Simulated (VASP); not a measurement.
# YIn (P4/mmm) in VASP: a series of runs, part 3 of 3

VASP 6.6.1.

### 4 Single point, r2SCAN (strain -0.0100 x Voigt [0, 1, 0, 0, 0, 0])

The input, POSCAR:

```
YIn
1.0
    3.8100000000      0.0000000000      0.0000000000
    0.0000000000      3.7719000000      0.0000000000
    0.0000000000      0.0000000000      3.8100000000
Y In
1 1
Direct
    0.5000000000      0.5000000000      0.5000000000
    0.0000000000      0.0000000000      0.0000000000
```

The input, INCAR.step1:

```
SYSTEM = YIn
PREC = Accurate
ENCUT = 520
ISMEAR = 0
SIGMA = 0.15
LREAL = .False.
LASPH = .True.
NELM = 80
NBANDS = 19
GGA = PE
ALGO = Normal
EDIFF = 1E-4
LWAVE = .True.
LCHARG = .False.
```

The input, INCAR.step2:

```
SYSTEM = YIn
PREC = Accurate
ENCUT = 520
EDIFF = 1E-7
ISMEAR = 0
SIGMA = 0.15
LREAL = .False.
LASPH = .True.
NELM = 80
ALGO = Normal
ISIF = 2
LWAVE = .False.
LCHARG = .False.
METAGGA = R2SCAN
LMIXTAU = .True.
NBANDS = 19
ISTART = 1
```

The input, KPOINTS:

```
regular mesh
0
Gamma
  12 12 12
  0 0 0
```

Potentials or basis: VASP PAW PBE potentials, release 64 (Y_sv, In_d).

Run with:

```bash
$ cat potpaw_PBE.64/Y_sv/POTCAR potpaw_PBE.64/In_d/POTCAR > POTCAR
$ cp INCAR.step1 INCAR
$ mpirun -np 1 vasp_std > vasp.out
$ cp INCAR.step2 INCAR
$ mpirun -np 1 vasp_std > vasp.out
```

OUTCAR:

```text
SYSTEM = YIn
   PREC = Accurate
   ENCUT = 520
   EDIFF = 1E-7
   ISMEAR = 0
   LREAL = .False.
   LASPH = .True.
   NELM = 80
   ISIF = 2
   METAGGA = R2SCAN
   ISTART = 1

 ion  position               nearest neighbor table
   1  0.500  0.500  0.500-   2 3.29   2 3.29   2 3.29   2 3.29   2 3.29   2 3.29   2 3.29   2 3.29

   2  0.000  0.000  0.000-   1 3.29   1 3.29   1 3.29   1 3.29   1 3.29   1 3.29   1 3.29   1 3.29

  LATTYP: Found a simple tetragonal cell.
 ALAT       =     3.8100000000
 C/A-ratio  =     0.9900000000

  Lattice vectors:

 A1 = (  -3.8100000000,   0.0000000000,   0.0000000000)
 A2 = (   0.0000000000,   0.0000000000,   3.8100000000)
 A3 = (   0.0000000000,   3.7719000000,   0.0000000000)

Analysis of symmetry for initial positions (statically):
=====================================================================
 Subroutine PRICEL returns:
 Original cell was already a primitive cell.

 Routine SETGRP: Setting up the symmetry group for a
 simple tetragonal supercell.

 Subroutine GETGRP returns: Found 16 space group operations
 (whereof 16 operations were pure point group operations)
 out of a pool of 16 trial point group operations.

The static configuration has the point symmetry D_4h.

Analysis of symmetry for dynamics (positions and initial velocities):
=====================================================================
 Subroutine PRICEL returns:
 Original cell was already a primitive cell.

 Routine SETGRP: Setting up the symmetry group for a
 simple tetragonal supercell.

 Subroutine GETGRP returns: Found 16 space group operations
 (whereof 16 operations were pure point group operations)
 out of a pool of 16 trial point group operations.

The dynamic configuration has the point symmetry D_4h.

 Subroutine INISYM returns: Found 16 space group operations
 (whereof 16 operations are pure point group operations),
 and found     1 'primitive' translations

----------------------------------------------------------------------------------------

                                     Primitive cell

  volume of cell :      54.7533

  direct lattice vectors                    reciprocal lattice vectors
     3.810000000  0.000000000  0.000000000     0.262467192  0.000000000  0.000000000
     0.000000000  3.771900000  0.000000000     0.000000000  0.265118375  0.000000000
     0.000000000  0.000000000  3.810000000     0.000000000  0.000000000  0.262467192

  length of vectors
     3.810000000  3.771900000  3.810000000     0.262467192  0.265118375  0.262467192

  position of ions in fractional coordinates (direct lattice)
     0.500000000  0.500000000  0.500000000
     0.000000000  0.000000000  0.000000000

  ion indices of the primitive-cell ions
   primitive index   ion index
                 1           1
                 2           2

----------------------------------------------------------------------------------------

 KPOINTS: regular mesh

Automatic generation of k-mesh.
 Grid dimensions read from file:
 generate k-points for:   12   12   12

 Generating k-lattice:

  Cartesian coordinates                     Fractional coordinates (reciprocal lattice)
     0.021872266  0.000000000  0.000000000     0.083333333  0.000000000  0.000000000
     0.000000000  0.022093198  0.000000000     0.000000000  0.083333333  0.000000000
     0.000000000  0.000000000  0.021872266     0.000000000  0.000000000  0.083333333

  Length of vectors
     0.021872266  0.022093198  0.021872266

  Shift w.r.t. Gamma in fractional coordinates (k-lattice)
     0.000000000  0.000000000  0.000000000

 Subroutine IBZKPT returns following result:
 ===========================================

 Found    196 irreducible k-points:

 Following reciprocal coordinates:
            Coordinates               Weight
  0.000000  0.000000  0.000000      1.000000
  0.083333  0.000000  0.000000      4.000000
  0.166667  0.000000  0.000000      4.000000
  0.250000  0.000000  0.000000      4.000000
  0.333333  0.000000  0.000000      4.000000
  0.416667  0.000000  0.000000      4.000000
[... 16 lines left out ...]
  0.083333  0.250000  0.000000      8.000000
  0.166667  0.250000  0.000000      8.000000
 [... further k-points ...]
   k-points           NKPTS =    196   k-points in BZ     NKDIM =    196   number of bands    NBANDS=     19
   number of dos      NEDOS =    301   number of ions     NIONS =      2
   total plane-waves  NPLWV =  21952
   dimension x,y,z NGX =    28 NGY =   28 NGZ =   28
   dimension x,y,z NGXF=    56 NGYF=   56 NGZF=   56
   ions per type =               1   1
   NGX,Y,Z   is equivalent  to a cutoff of  12.22, 12.34, 12.22 a.u.
   NGXF,Y,Z  is equivalent  to a cutoff of  24.44, 24.68, 24.44 a.u.
 SYSTEM =  YIn
   PREC   = accura    normal or accurate (medium, high low for compatibility)
   ISTART =      1    job   : 0-new  1-cont  2-samecut
   ICHARG =      0    charge: 1-file 2-atom 10-const
   ISPIN  =      1    spin polarized calculation?
   LNONCOLLINEAR =      F non collinear calculations
   LSORBIT =      F    spin-orbit coupling
   LASPH  =      T    aspherical Exc in radial PAW
   ENCUT  =  520.0 eV  38.22 Ry    6.18 a.u.   7.08  7.01  7.08*2*pi/ulx,y,z
   NELM   =     80;   NELMIN=  2; NELMDL=  0     # of ELM steps
   EDIFF  = 0.1E-06   stopping-criterion for ELM
   LREAL  =      F    real-space projection
   EDIFFG = 0.1E-05   stopping-criterion for IOM
   NSW    =      0    number of steps for IOM
   IBRION =     -1    ionic relax: 0-MD 1-quasi-New 2-CG
   NFREE  =      0    steps in history (QN), initial steepest desc. (CG)
   ISIF   =      2    stress and relaxation
   ISYM   =      2    0-nonsym 1-usesym 2-fastsym
   POTIM  = 0.5000    time-step for ionic-motion
   TEBEG  =    0.0;   TEEND  =   0.0 temperature during run
   PSTRESS=    0.0 pullay stress
   NELECT =      24.0000    total number of electrons
   NUPDOWN=      -1.0000    fix difference up-down
   EMIN   =  10.00;   EMAX   =-10.00  energy-range for DOS
   EFERMI =   0.00;   METHOD = LEGACY
   ISMEAR =     0;   SIGMA  =   0.15  broadening in eV -4-tet -1-fermi 0-gaus
   EFERMI_NEDOS =   21; number of points for ismear=-14 and -15
   IALGO  =     38    algorithm
   IMIX   =      4    mixing-type and parameters
     AMIX     =   0.40;   BMIX     =  1.00
     AMIX_MAG =   1.60;   BMIX_MAG =  1.00
  volume/ion in A,a.u.               =      27.38       184.75
  Fermi-wavevector in a.u.,A,eV,Ry     =   1.243584  2.350033 21.041433  1.546502
  Thomas-Fermi vector in A             =   2.377889
   LORBIT       =      0    0 simple, 1 ext, 2 COOP (PROOUT), +10 PAW based schemes
   METAGGA = R2SCAN    functional components
   LHFCALC =     F    Hartree Fock is set to
   AEXX    =    0.0000 exact exchange contribution
   IVDW    =     0    specifies the selected vdW correction
   LEPSILON=     F    determine dielectric tensor
   LRPA    =     F    only Hartree local field effects (RPA)
 non-spin polarized calculation
 Gauss-broadening in eV      SIGMA  =   0.15
  energy-cutoff  :      520.00
  volume of cell :       54.75
 maximum number of plane-waves:      1492
   NGX = 15   NGY = 15   NGZ = 15

 number of electron      23.9999988 magnetization

 Free energy of the ion-electron system (eV)
  ---------------------------------------------------
  ext. energy  EPLUGINS =         0.00000000
  ---------------------------------------------------
  free energy    TOTEN  =       -44.08795761 eV

  energy without entropy =      -44.07706544  energy(sigma->0) =      -44.08251152

 E-fermi :   5.8455     XC(G=0): -10.8928

 val. band max:        5.8358042372   @ k =   0.1667   0.5000   0.0000
 cond. band min:       5.8487430374   @ k =   0.0833   0.3333   0.0000
 fundamental gap:      0.0129388001
 Fermi energy:         5.8455069513

 k-point     1 :       0.0000    0.0000    0.0000
  band No.  band energies     occupation
      1     -38.9096      2.00000
      2     -18.1657      2.00000
      3     -18.1657      2.00000
      4     -18.1532      2.00000
      5      -9.1446      2.00000
      6      -9.1389      2.00000
[... 11 lines left out ...]
     18       9.4468      0.00000
     19      12.7416      0.00000
[... 485 lines left out ...]
 k-point    24 :       0.1667    0.2500    0.0000
  band No.  band energies     occupation
      1     -38.9005      2.00000
      2     -18.2553      2.00000
      3     -18.2045      2.00000
      4     -18.1536      2.00000
      5      -9.1117      2.00000
      6      -9.0804      2.00000
[... 11 lines left out ...]
     18      12.2228      0.00000
     19      13.9336      0.00000

 [... further k-points ...]

------------------------ aborting loop because EDIFF is reached ----------------------------------------

  FORCE on cell =-STRESS in cart. coord.  units (eV):
  Direction    XX          YY          ZZ          XY          YZ          ZX
  --------------------------------------------------------------------------------------
  -------------------------------------------------------------------------------------
  Total       -0.6643877     -0.6216024     -0.6643877      0.0000000      0.0000000      0.0000000
  in kB      -19.4411535    -18.1891798    -19.4411535      0.0000000      0.0000000      0.0000000
  external PRESSURE =     -19.0238289 kB  Pullay stress =       0.0000000 kB

 VOLUME and BASIS-vectors are now :
 -----------------------------------------------------------------------------
  energy-cutoff  :      520.00
  volume of cell :       54.75
      direct lattice vectors                 reciprocal lattice vectors
     3.810000000  0.000000000  0.000000000     0.262467192  0.000000000  0.000000000
     0.000000000  3.771900000  0.000000000     0.000000000  0.265118375  0.000000000
     0.000000000  0.000000000  3.810000000     0.000000000  0.000000000  0.262467192

 POSITION                                       TOTAL-FORCE (eV/Angst)
 -----------------------------------------------------------------------------------
      1.90500      1.88595      1.90500         0.000000      0.000000      0.000000
      0.00000      0.00000      0.00000         0.000000      0.000000      0.000000
 -----------------------------------------------------------------------------------
    total drift:                               -0.000000      0.000000      0.000000

  FREE ENERGIE OF THE ION-ELECTRON SYSTEM (eV)
  ---------------------------------------------------
  free  energy   TOTEN  =       -44.0879576054 eV

  energy  without entropy=      -44.0770654385  energy(sigma->0) =      -44.08251152
```

OUTCAR.step1:

```text
SYSTEM = YIn
   PREC = Accurate
   ENCUT = 520
   ISMEAR = 0
   LREAL = .False.
   LASPH = .True.
[... 751 lines left out ...]
      1.90500      1.88595      1.90500         0.000000      0.000000      0.000000
      0.00000      0.00000      0.00000         0.000000      0.000000      0.000000
 -----------------------------------------------------------------------------------
    total drift:                               -0.000000      0.000000      0.000000

  FREE ENERGIE OF THE ION-ELECTRON SYSTEM (eV)
  ---------------------------------------------------
  free  energy   TOTEN  =       -10.0027340971 eV

  energy  without entropy=       -9.9894712353  energy(sigma->0) =       -9.99610267
```

Run time: 11 min. Hardware: 1 thread of Intel Xeon 8259CL, shared host; peak memory 0.36 GiB.

What came out:

```yaml
Free_energy: -44.0880 eV
Pressure: -1.9 GPa
Band_gap_on_the_k_mesh: zero (bands 12 and 13 overlap by 2.94 eV)
```

Caveat: the cell differs from its parent crystal (strain -0.0100 x Voigt [0, 1, 0, 0, 0, 0]); the PAW data sets were made with another functional, which shifts forces and pressure a little; spin-orbit coupling is left out, which moves the levels of the heavy elements.

### 5 Overview

```csv
cell,gap on the mesh (eV),pressure (GPa)
"a = 3.810, b = 3.734 Å, 2 atoms",none,-1.3
"a = 3.810, b = 3.753 Å, 2 atoms",none,-1.6
"a = 3.810, b = 3.772 Å, 2 atoms",none,-1.9
```

Alike in all rows: task single point; level r2SCAN; potentials or basis VASP PAW PBE potentials, release 64 (Y_sv, In_d); no spin polarisation; k mesh 12 × 12 × 12; cutoff (eV) 520; smearing gaussian 0.15 eV.

Caveats: the PAW data sets were made with another functional, which shifts forces and pressure a little; spin-orbit coupling is left out, which moves the levels of the heavy elements.

Total energies depend on the potentials used, so only differences within one code and one set of settings carry meaning.
